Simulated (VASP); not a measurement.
# Sr2CuO3: input slips in a relaxation and what they do

Aim: see how common mistakes in a VASP relaxation show up, on Sr2CuO3. The starting structure is a measured crystal structure from the Crystallography Open Database. The first relaxation on each setting starts from this cell expanded by 3 % in volume.

Program: VASP 6.6.1. Level of theory: Kohn-Sham DFT with plane waves and PAW; PBEsol. Results are calculated unless marked as measured.

### 1. Starting point

It takes space group Immm (No. 71, orthorhombic). Conventional cell: a = 3.503 Å, b = 3.916 Å, c = 12.716 Å, α = 90.00°, β = 90.00°, γ = 90.00°. Sr has 7 O at 2.51 to 2.63 Å nearest. Nearest to Cu lie 4 O at 1.96 to 1.97 Å. Nearest to O lie 1 Cu at 1.97 Å and 5 Sr at 2.51 to 2.63 Å. Nearest to O lie 2 Cu at 1.96 Å and 4 Sr at 2.57 Å. Farther neighbours and most contacts between anions are not listed.

### 2. Reference relaxation

This run starts from the cell of an earlier relaxation, which isn't shown; the restart sets up the plane waves anew.

Input file INCAR:

```
SYSTEM = Sr2CuO3
PREC = Accurate
ENCUT = 520
EDIFF = 1E-06
NELM = 100
ISMEAR = 0
SIGMA = 0.05
LREAL = .FALSE.
ALGO = Normal
GGA = PS
NBANDS = 34
ISPIN = 2
MAGMOM = 0 0 0.6 0 0 0
LASPH = .TRUE.
LMAXMIX = 4
LORBIT = 11
LWAVE = .FALSE.
LCHARG = .FALSE.
KPAR = 8
IBRION = 2
NSW = 50
ISIF = 3
EDIFFG = -0.006
```

Input file POSCAR:

```
Sr2CuO3
1.0
   -3.4946300057      0.0000000000      0.0000000000
    0.0000000000      3.9132513990      0.0000000000
    1.7473150029     -1.9566256995     -6.2645256437
Sr Cu O
2 1 3
Direct
    0.6468859442      0.1468859442      0.2937718883
    0.3531140558      0.8531140558      0.7062281117
    0.0000000000      0.5000000000      0.0000000000
    0.8453875477      0.3453875477      0.6907750955
    0.1546124523      0.6546124523      0.3092249045
    0.0000000000      0.0000000000      0.0000000000
```

Input file KPOINTS:

```
Automatic mesh
0
Gamma
8 8 8
0 0 0
```

PAW data sets: Sr_sv, Cu and O (PBE family, release 64).

Run with:

```console
$ mpirun -np 8 vasp_std
```

The program printed:

```text
[banner, memory and clock lines left out]
running    8 mpi-ranks, on    1 nodes
 distrk:  each k-point on    1 cores,    8 groups
 distr:  one band on    1 cores,    1 groups

 POSCAR found type information on POSCAR SrCuO
 POSCAR found :  3 types and       6 ions
|                                                                             |
|           W    W    AA    RRRRR   N    N  II  N    N   GGGG   !!!           |
|           W    W   A  A   R    R  NN   N  II  NN   N  G    G  !!!           |
|           W    W  A    A  R    R  N N  N  II  N N  N  G       !!!           |
|           W WW W  AAAAAA  RRRRR   N  N N  II  N  N N  G  GGG   !            |
|           WW  WW  A    A  R   R   N   NN  II  N   NN  G    G                |
|           W    W  A    A  R    R  N    N  II  N    N   GGGG   !!!           |
|                                                                             |
|     For optimal performance we recommend to set                             |
|       NCORE = 2 up to number-of-cores-per-socket                            |
|     NCORE specifies how many cores store one orbital (NPAR=cpu/NCORE).      |
|     This setting can greatly improve the performance of VASP for DFT.       |
|     The default, NCORE=1 might be grossly inefficient on modern             |
|     multi-core architectures or massively parallel machines. Do your        |
|     Unfortunately you need to use the default for GW and RPA                |
|     calculations (for HF NCORE is supported but not extensively tested      |
|     yet).                                                                   |
|                                                                             |

|                                                                             |
|               ----> ADVICE to this user running VASP <----                  |
|                                                                             |
|     You enforced a specific xc type in the INCAR file but a different       |
|     [... a line on the potential file left out ...]
|     I HOPE YOU KNOW WHAT YOU ARE DOING!                                     |
|                                                                             |

 LDA part: xc-table for (Slater+PW92), standard interpolation
 POSCAR, INCAR and KPOINTS ok, starting setup
 FFT: planning ... GRIDC
 FFT: planning ... GRID_SOFT
 FFT: planning ... GRID
 WAVECAR not read
 entering main loop
       N       E                     dE             d eps       ncg     rms          rms(c)
DAV:   1     0.464501595086E+03    0.46450E+03   -0.22805E+04 12986   0.160E+03
DAV:   2     0.100363714279E+02   -0.45447E+03   -0.41514E+03 14228   0.411E+02
DAV:   3    -0.431620185257E+02   -0.53198E+02   -0.51346E+02 19134   0.136E+02
DAV:   4    -0.456014881465E+02   -0.24395E+01   -0.24172E+01 20024   0.265E+01
DAV:   5    -0.457020654719E+02   -0.10058E+00   -0.10048E+00 19656   0.431E+00    0.362E+01
DAV:   6    -0.462771497635E+02   -0.57508E+00   -0.11566E+02 16918   0.154E+02    0.293E+01
DAV:   7    -0.367004984921E+02    0.95767E+01   -0.30384E+01 18576   0.949E+01    0.173E+01
DAV:   8    -0.376843587944E+02   -0.98386E+00   -0.10174E+01 17890   0.861E+01    0.953E+00
DAV:   9    -0.365210207673E+02    0.11633E+01   -0.63642E+00 17508   0.500E+01    0.241E+00
DAV:  10    -0.365034649954E+02    0.17556E-01   -0.66629E-01 20472   0.127E+01    0.821E-01
DAV:  11    -0.365090806851E+02   -0.56157E-02   -0.49953E-02 16662   0.110E+00    0.897E-01
DAV:  12    -0.365092295337E+02   -0.14885E-03   -0.30464E-03 20804   0.222E-01    0.913E-01
DAV:  13    -0.365108985825E+02   -0.16690E-02   -0.17151E-03 19386   0.618E-01    0.674E-01
DAV:  14    -0.365082159739E+02    0.26826E-02   -0.77760E-03 20410   0.245E+00    0.565E-01
DAV:  15    -0.365085351591E+02   -0.31919E-03   -0.19304E-03 20656   0.893E-01    0.488E-01
DAV:  16    -0.365087352908E+02   -0.20013E-03   -0.99290E-04 19026   0.382E-01    0.200E-01
DAV:  17    -0.365087011998E+02    0.34091E-04   -0.13979E-04 17038   0.806E-02    0.178E-01
DAV:  18    -0.365086897459E+02    0.11454E-04   -0.64083E-05 21184   0.845E-02    0.951E-02
DAV:  19    -0.365086688680E+02    0.20878E-04   -0.43020E-05 18534   0.170E-01    0.587E-02
DAV:  20    -0.365086687315E+02    0.13647E-06   -0.23785E-05 19112   0.640E-02    0.241E-02
DAV:  21    -0.365086691497E+02   -0.41823E-06   -0.23901E-06 11258   0.205E-02
   1 F= -.36508669E+02 E0= -.36508435E+02  d E =-.365087E+02  mag=     0.2421
 curvature:   0.00 expect dE= 0.000E+00 dE for cont linesearch  0.000E+00
 trial: gam= 0.00000 g(F)=  0.223E-05 g(S)=  0.799E-05 ort = 0.000E+00 (trialstep = 0.100E+01)
 search vector abs. value=  0.102E-04
 reached required accuracy - stopping structural energy minimisation
```

The job ended after 62 s (8 MPI ranks of Intel Xeon 6975P-C (Granite Rapids), shared host; peak memory 4.7 GiB; 6.7 min of CPU time).

Lines that name or quote the potential files are left out of all logs, and their timing lines are given in words.

Parts of OUTCAR (step 2):

```text
ion  position               nearest neighbor table
   1  0.647  0.147  0.294-   4 2.49   6 2.54   6 2.54   5 2.63   5 2.63   5 2.63   5 2.63   3 3.20
                             3 3.20   3 3.20   3 3.20   2 3.68   2 3.68   2 3.68   2 3.68   2 3.68
   2  0.353  0.853  0.706-   5 2.49   6 2.54   6 2.54   4 2.63   4 2.63   4 2.63   4 2.63   3 3.20
                             3 3.20   3 3.20   3 3.20   1 3.68   1 3.68   1 3.68   1 3.68   1 3.68
   3  0.000  0.500  0.000-   4 1.94   5 1.94   6 1.96   6 1.96   1 3.20   2 3.20   1 3.20   2 3.20
                             1 3.20   2 3.20   1 3.20   2 3.20
   4  0.845  0.345  0.691-   3 1.94   1 2.49   2 2.63   2 2.63   2 2.63   2 2.63
   5  0.155  0.655  0.309-   3 1.94   2 2.49   1 2.63   1 2.63   1 2.63   1 2.63
   6  0.000  0.000  0.000-   3 1.96   3 1.96   1 2.54   2 2.54   1 2.54   2 2.54

  LATTYP: Found a body centered orthorhombic cell.
 ALAT       =     3.4946300057
 B/A-ratio  =     1.1197899041
 C/A-ratio  =     3.5852297001

 Subroutine GETGRP returns: Found  8 space group operations
 (whereof  8 operations were pure point group operations)

The static configuration has the point symmetry D_2h.

 Found     95 irreducible k-points:

   k-points           NKPTS =     95   k-points in BZ     NKDIM =     95   number of bands    NBANDS=     34

   dimension x,y,z NGX =    28 NGY =   30 NGZ =   54
   dimension x,y,z NGXF=    56 NGYF=   60 NGZF=  108

   ENCUT  =  520.0 eV  38.22 Ry    6.18 a.u.   6.50  7.28 12.63*2*pi/ulx,y,z

   NELECT =      49.0000    total number of electrons

 k-points in reciprocal lattice and weights: Automatic mesh
   0.00000000  0.00000000  0.00000000       0.002
   0.12500000  0.00000000  0.00000000       0.008
   0.25000000  0.00000000  0.00000000       0.008
   0.37500000  0.00000000  0.00000000       0.008
   0.50000000  0.00000000  0.00000000       0.004
   0.00000000  0.12500000 -0.00000000       0.008
   0.12500000  0.12500000 -0.00000000       0.016
   0.25000000  0.12500000 -0.00000000       0.016
   0.37500000  0.12500000 -0.00000000       0.016
[...]
0.00000000  0.25000000  0.37500000       0.004
   0.00000000  0.00000000  0.50000000       0.002

 average (electrostatic) potential at core
       1 -35.4100       2 -35.4100       3 -67.5733       4 -70.5581       5 -70.5581
       6 -71.0240

 E-fermi :   3.8482

 spin component 1
 k-point     1 :       0.0000    0.0000    0.0000
  band No.  band energies     occupation
    ...
     21       1.9250      1.00000
     22       2.1150      1.00000
     23       2.1753      1.00000
     24       2.2611      1.00000
     25       2.4616      1.00000
     26       5.4084      0.00000
     27       6.9052      0.00000
     28       7.5955      0.00000
     29       9.3656      0.00000
     30       9.4051      0.00000
    ...

 k-point     2 :       0.1250    0.0000    0.0000
  band No.  band energies     occupation
    ...
     21       1.7365      1.00000
     22       1.9767      1.00000
     23       2.1966      1.00000
     24       2.2287      1.00000
     25       2.2957      1.00000
     26       5.7505      0.00000
     27       7.2200      0.00000
     28       8.0638      0.00000
     29       9.4849      0.00000
     30       9.6232      0.00000
    ...

 k-point     3 :       0.2500    0.0000    0.0000
  band No.  band energies     occupation
    ...
     21       1.7081      1.00000
     22       1.7916      1.00000
     23       2.0263      1.00000
     24       2.0491      1.00000
     25       2.3324      1.00000
     26       6.4432      0.00000
     27       8.0453      0.00000
     28       8.9824      0.00000
     29       9.6592      0.00000
     30      10.1414      0.00000
    ...

 k-point     4 :       0.3750    0.0000    0.0000
  band No.  band energies     occupation
    ...
     21       1.4969      1.00000
     22       1.7820      1.00000
     23       1.9046      1.00000
     24       1.9309      1.00000
     25       2.4661      1.00000
     26       7.0135      0.00000
     27       8.8491      0.00000
     28       9.2494      0.00000
     29       9.7694      0.00000
     30      10.3634      0.00000
    ...

 k-point     5 :       0.5000    0.0000    0.0000
  band No.  band energies     occupation
    ...
     21       1.4214      1.00000
     22       1.7425      1.00000
     23       1.8904      1.00000
     24       1.8991      1.00000
     25       2.5401      1.00000
     26       7.1837      0.00000
     27       9.1333      0.00000
     28       9.2684      0.00000
     29       9.7866      0.00000
     30      10.1186      0.00000
    ...

 k-point     6 :       0.0000    0.1250   -0.0000
  band No.  band energies     occupation
    ...
     21       1.7873      1.00000
     22       1.8597      1.00000
     23       2.1916      1.00000
     24       2.4158      1.00000
     25       2.8192      1.00000
     26       5.6939      0.00000
     27       7.1119      0.00000
     28       7.9240      0.00000
     29       9.3060      0.00000
     30       9.5934      0.00000
    ...

  Total       -0.0144330      0.0107353     -0.0258859     -0.0000000      0.0000000      0.0000000
  in kB       -0.2699223      0.2007695     -0.4841139     -0.0000000      0.0000000      0.0000000
  external PRESSURE =      -0.1844222 kB  Pullay stress =       0.0000000 kB

  energy-cutoff  :      520.00
  volume of cell :       85.67
      direct lattice vectors                 reciprocal lattice vectors
    -3.494630006  0.000000000  0.000000000    -0.286153326  0.000000000 -0.079814503
     0.000000000  3.913251399  0.000000000     0.000000000  0.255541977 -0.079814503
     1.747315003 -1.956625699 -6.264525644     0.000000000  0.000000000 -0.159629006

 POSITION                                       TOTAL-FORCE (eV/Angst)
 -----------------------------------------------------------------------------------
     -1.74732      0.00000     -1.84034        -0.000000      0.000000      0.002343
      0.00000      1.95663     -4.42418         0.000000     -0.000000     -0.002343
      0.00000      1.95663      0.00000        -0.000000     -0.000000      0.000000
     -1.74732     -0.00000     -4.32738        -0.000000      0.000000      0.004200
     -0.00000      1.95663     -1.93715         0.000000     -0.000000     -0.004200
      0.00000      0.00000      0.00000         0.000000      0.000000      0.000000
 -----------------------------------------------------------------------------------
    total drift:                               -0.000000     -0.000000     -0.000000

  FREE ENERGIE OF THE ION-ELECTRON SYSTEM (eV)
  ---------------------------------------------------
  free  energy   TOTEN  =       -36.5086691497 eV

  energy  without entropy=      -36.5082009291  energy(sigma->0) =      -36.50843504

 reached required accuracy - stopping structural energy minimisation

 total charge
# of ion       s       p       d       tot
------------------------------------------
    1        2.011   5.779   0.265   8.055
    2        2.011   5.779   0.265   8.055
    3        0.426   0.438   9.114   9.977
    4        1.550   3.400   0.000   4.950
    5        1.550   3.400   0.000   4.950
    6        1.560   3.414   0.000   4.974
--------------------------------------------------
tot          9.108  22.211   9.644  40.962

 magnetization (x)
# of ion       s       p       d       tot
------------------------------------------
    1        0.000   0.000   0.000   0.000
    2        0.000   0.000   0.000   0.000
    3       -0.002   0.004   0.132   0.134
    4        0.001   0.023   0.000   0.024
    5        0.001   0.023   0.000   0.024
    6        0.003   0.044   0.000   0.047
--------------------------------------------------
tot          0.003   0.095   0.132   0.231

[... 6 further parts left out ...]
```

Experiment finds antiferromagnetic order in this phase (below 5.5 K, arxiv:1501.02334), so this ferromagnetic run describes another state. The PAW data sets were made with PBE, which is usual practice but a small mismatch for other functionals. Oxides and halides of Cu are often magnetic insulators, and a metal at this level, without U or exact exchange, may be an artefact. The run keeps the 8 symmetry operations of its start, so it cannot find a distortion of lower symmetry.

The reference relaxation ends at 14.278 Å³ an atom.

### 3. Relaxation with low precision and a small cutoff

A slip made on purpose: low precision and a small cutoff. Against step 2 the input has PREC = Low and ENCUT = 320 (also changed: NELM).

Changes to INCAR since step 2:

```diff
@@ -1,6 +1,6 @@
 SYSTEM = Sr2CuO3
-PREC = Accurate
-ENCUT = 520
+PREC = Low
+ENCUT = 320
 EDIFF = 1E-06
-NELM = 100
+NELM = 60
 ISMEAR = 0
```

Input file POSCAR:

```
Sr2CuO3
1.0
   -3.5378874044      0.0000000000      0.0000000000
    0.0000000000      3.9546738088      0.0000000000
    1.7689437022     -1.9773369044     -6.4211060745
Sr Cu O
2 1 3
Direct
    0.6479000000      0.1479000000      0.2958000000
    0.3521000000      0.8521000000      0.7042000000
    0.0000000000      0.5000000000      0.0000000000
    0.8453000000      0.3453000000      0.6906000000
    0.1547000000      0.6547000000      0.3094000000
    0.0000000000      0.0000000000      0.0000000000
```

KPOINTS is that of step 2.

Run with:

```console
$ mpirun -np 8 vasp_std
```

The program printed:

```text
[banner, memory and clock lines left out]
running    8 mpi-ranks, on    1 nodes
[...]
[... a notice as in an earlier step ...]

 [... a notice as in an earlier step ...]

 LDA part: xc-table for (Slater+PW92), standard interpolation
 POSCAR, INCAR and KPOINTS ok, starting setup
[...]
entering main loop
       N       E                     dE             d eps       ncg     rms          rms(c)
DAV:   1     0.356087822032E+03    0.35609E+03   -0.16937E+04 12968   0.108E+03
DAV:   2    -0.428296799271E+01   -0.36037E+03   -0.33156E+03 14170   0.319E+02
DAV:   3    -0.434546586217E+02   -0.39172E+02   -0.38107E+02 19776   0.107E+02
DAV:   4    -0.450511014382E+02   -0.15964E+01   -0.15824E+01 19352   0.197E+01
[...]
DAV:  16    -0.367001720180E+02    0.87367E-05   -0.97659E-05 19678   0.204E-01    0.207E-02
DAV:  17    -0.367001737088E+02   -0.16907E-05   -0.33670E-05 20376   0.106E-01    0.143E-02
DAV:  18    -0.367001739891E+02   -0.28033E-06   -0.40668E-06 15310   0.209E-02
   1 F= -.36700174E+02 E0= -.36699847E+02  d E =-.367002E+02  mag=     0.2392
[... from here on, the cycles between the ionic steps are left out ...]
   2 F= -.35364491E+02 E0= -.35363522E+02  d E =0.133568E+01  mag=    -0.2039
   3 F= -.37568727E+02 E0= -.37568473E+02  d E =-.868553E+00  mag=    -0.2417
   4 F= -.37571186E+02 E0= -.37570933E+02  d E =-.871012E+00  mag=    -0.2417
   5 F= -.37571094E+02 E0= -.37570842E+02  d E =-.870920E+00  mag=    -0.2417
   6 F= -.37590667E+02 E0= -.37590378E+02  d E =-.195732E-01  mag=    -0.2401
   7 F= -.37590726E+02 E0= -.37590434E+02  d E =-.196314E-01  mag=    -0.2399
   8 F= -.37590857E+02 E0= -.37590576E+02  d E =-.131009E-03  mag=    -0.2405
   9 F= -.37590959E+02 E0= -.37590675E+02  d E =-.233370E-03  mag=    -0.2403
  10 F= -.37590961E+02 E0= -.37590675E+02  d E =-.234918E-03  mag=    -0.2403
  11 F= -.37590962E+02 E0= -.37590677E+02  d E =-.236173E-03  mag=    -0.2403
  12 F= -.37591020E+02 E0= -.37590745E+02  d E =-.581945E-04  mag=    -0.2407
  13 F= -.37591025E+02 E0= -.37590747E+02  d E =-.628861E-04  mag=    -0.2406
[...]
reached required accuracy - stopping structural energy minimisation
```

Run time: 80 s. Hardware: 8 MPI ranks; peak memory 2.3 GiB.

OUTCAR, selected parts (step 3):

```text
  Total       -0.0081863     -0.0154350      0.0147145     -0.0000000      0.0000000      0.0000000
  in kB       -0.1673189     -0.3154737      0.3007475     -0.0000000      0.0000000      0.0000000
  external PRESSURE =      -0.0606817 kB  Pullay stress =       0.0000000 kB

 POSITION                                       TOTAL-FORCE (eV/Angst)
 -----------------------------------------------------------------------------------
     -1.67667     -0.00000     -1.81260        -0.000000      0.000000     -0.001433
      0.00000      1.90541     -4.32162        -0.000000      0.000000      0.001433
     -0.00000      1.90541     -0.00000        -0.000000      0.000000      0.000000
     -1.67667      0.00000     -4.22160        -0.000000      0.000000      0.002106
      0.00000      1.90541     -1.91262         0.000000     -0.000000     -0.002106
     -0.00000      0.00000     -0.00000         0.000000      0.000000      0.000000
 -----------------------------------------------------------------------------------
    total drift:                               -0.000000      0.000000      0.000000

  FREE ENERGIE OF THE ION-ELECTRON SYSTEM (eV)
  ---------------------------------------------------
  free  energy   TOTEN  =       -37.5910246414 eV

  energy  without entropy=      -37.5904697384  energy(sigma->0) =      -37.59074719

 magnetization (x)
# of ion       s       p       d       tot
------------------------------------------
    1       -0.000  -0.000  -0.000  -0.001
    2       -0.000  -0.000  -0.000  -0.001
    3        0.002  -0.004  -0.132  -0.134
    4       -0.001  -0.024   0.000  -0.025
    5       -0.001  -0.024   0.000  -0.025
    6       -0.003  -0.042   0.000  -0.045
--------------------------------------------------
tot         -0.004  -0.095  -0.132  -0.231

[... 2 parts as in an earlier step ...]

[... 2 further parts left out ...]
[key lines of the parts left out:]
E-fermi :   4.5691
```

Logs of long relaxations may skip ionic steps without a mark.

With low precision and a small cutoff the cell ends at 13.065 Å³ an atom, -8.50 % from the reference.

(Continued in part 2 of 2.)

[Lines on the potential files, build, host, timing and source positions are cut from VASP's logs without a mark.]

[Logs are printed without paths, hosts, clocks, repeated set-up lines and the standing remarks that a program may print on its own settings, such as how far it seeks lower states.]

[Hosts, paths, dates, database ids (printed as entryN), source tags and the programs' standing remarks are cut or masked in the printed files.]
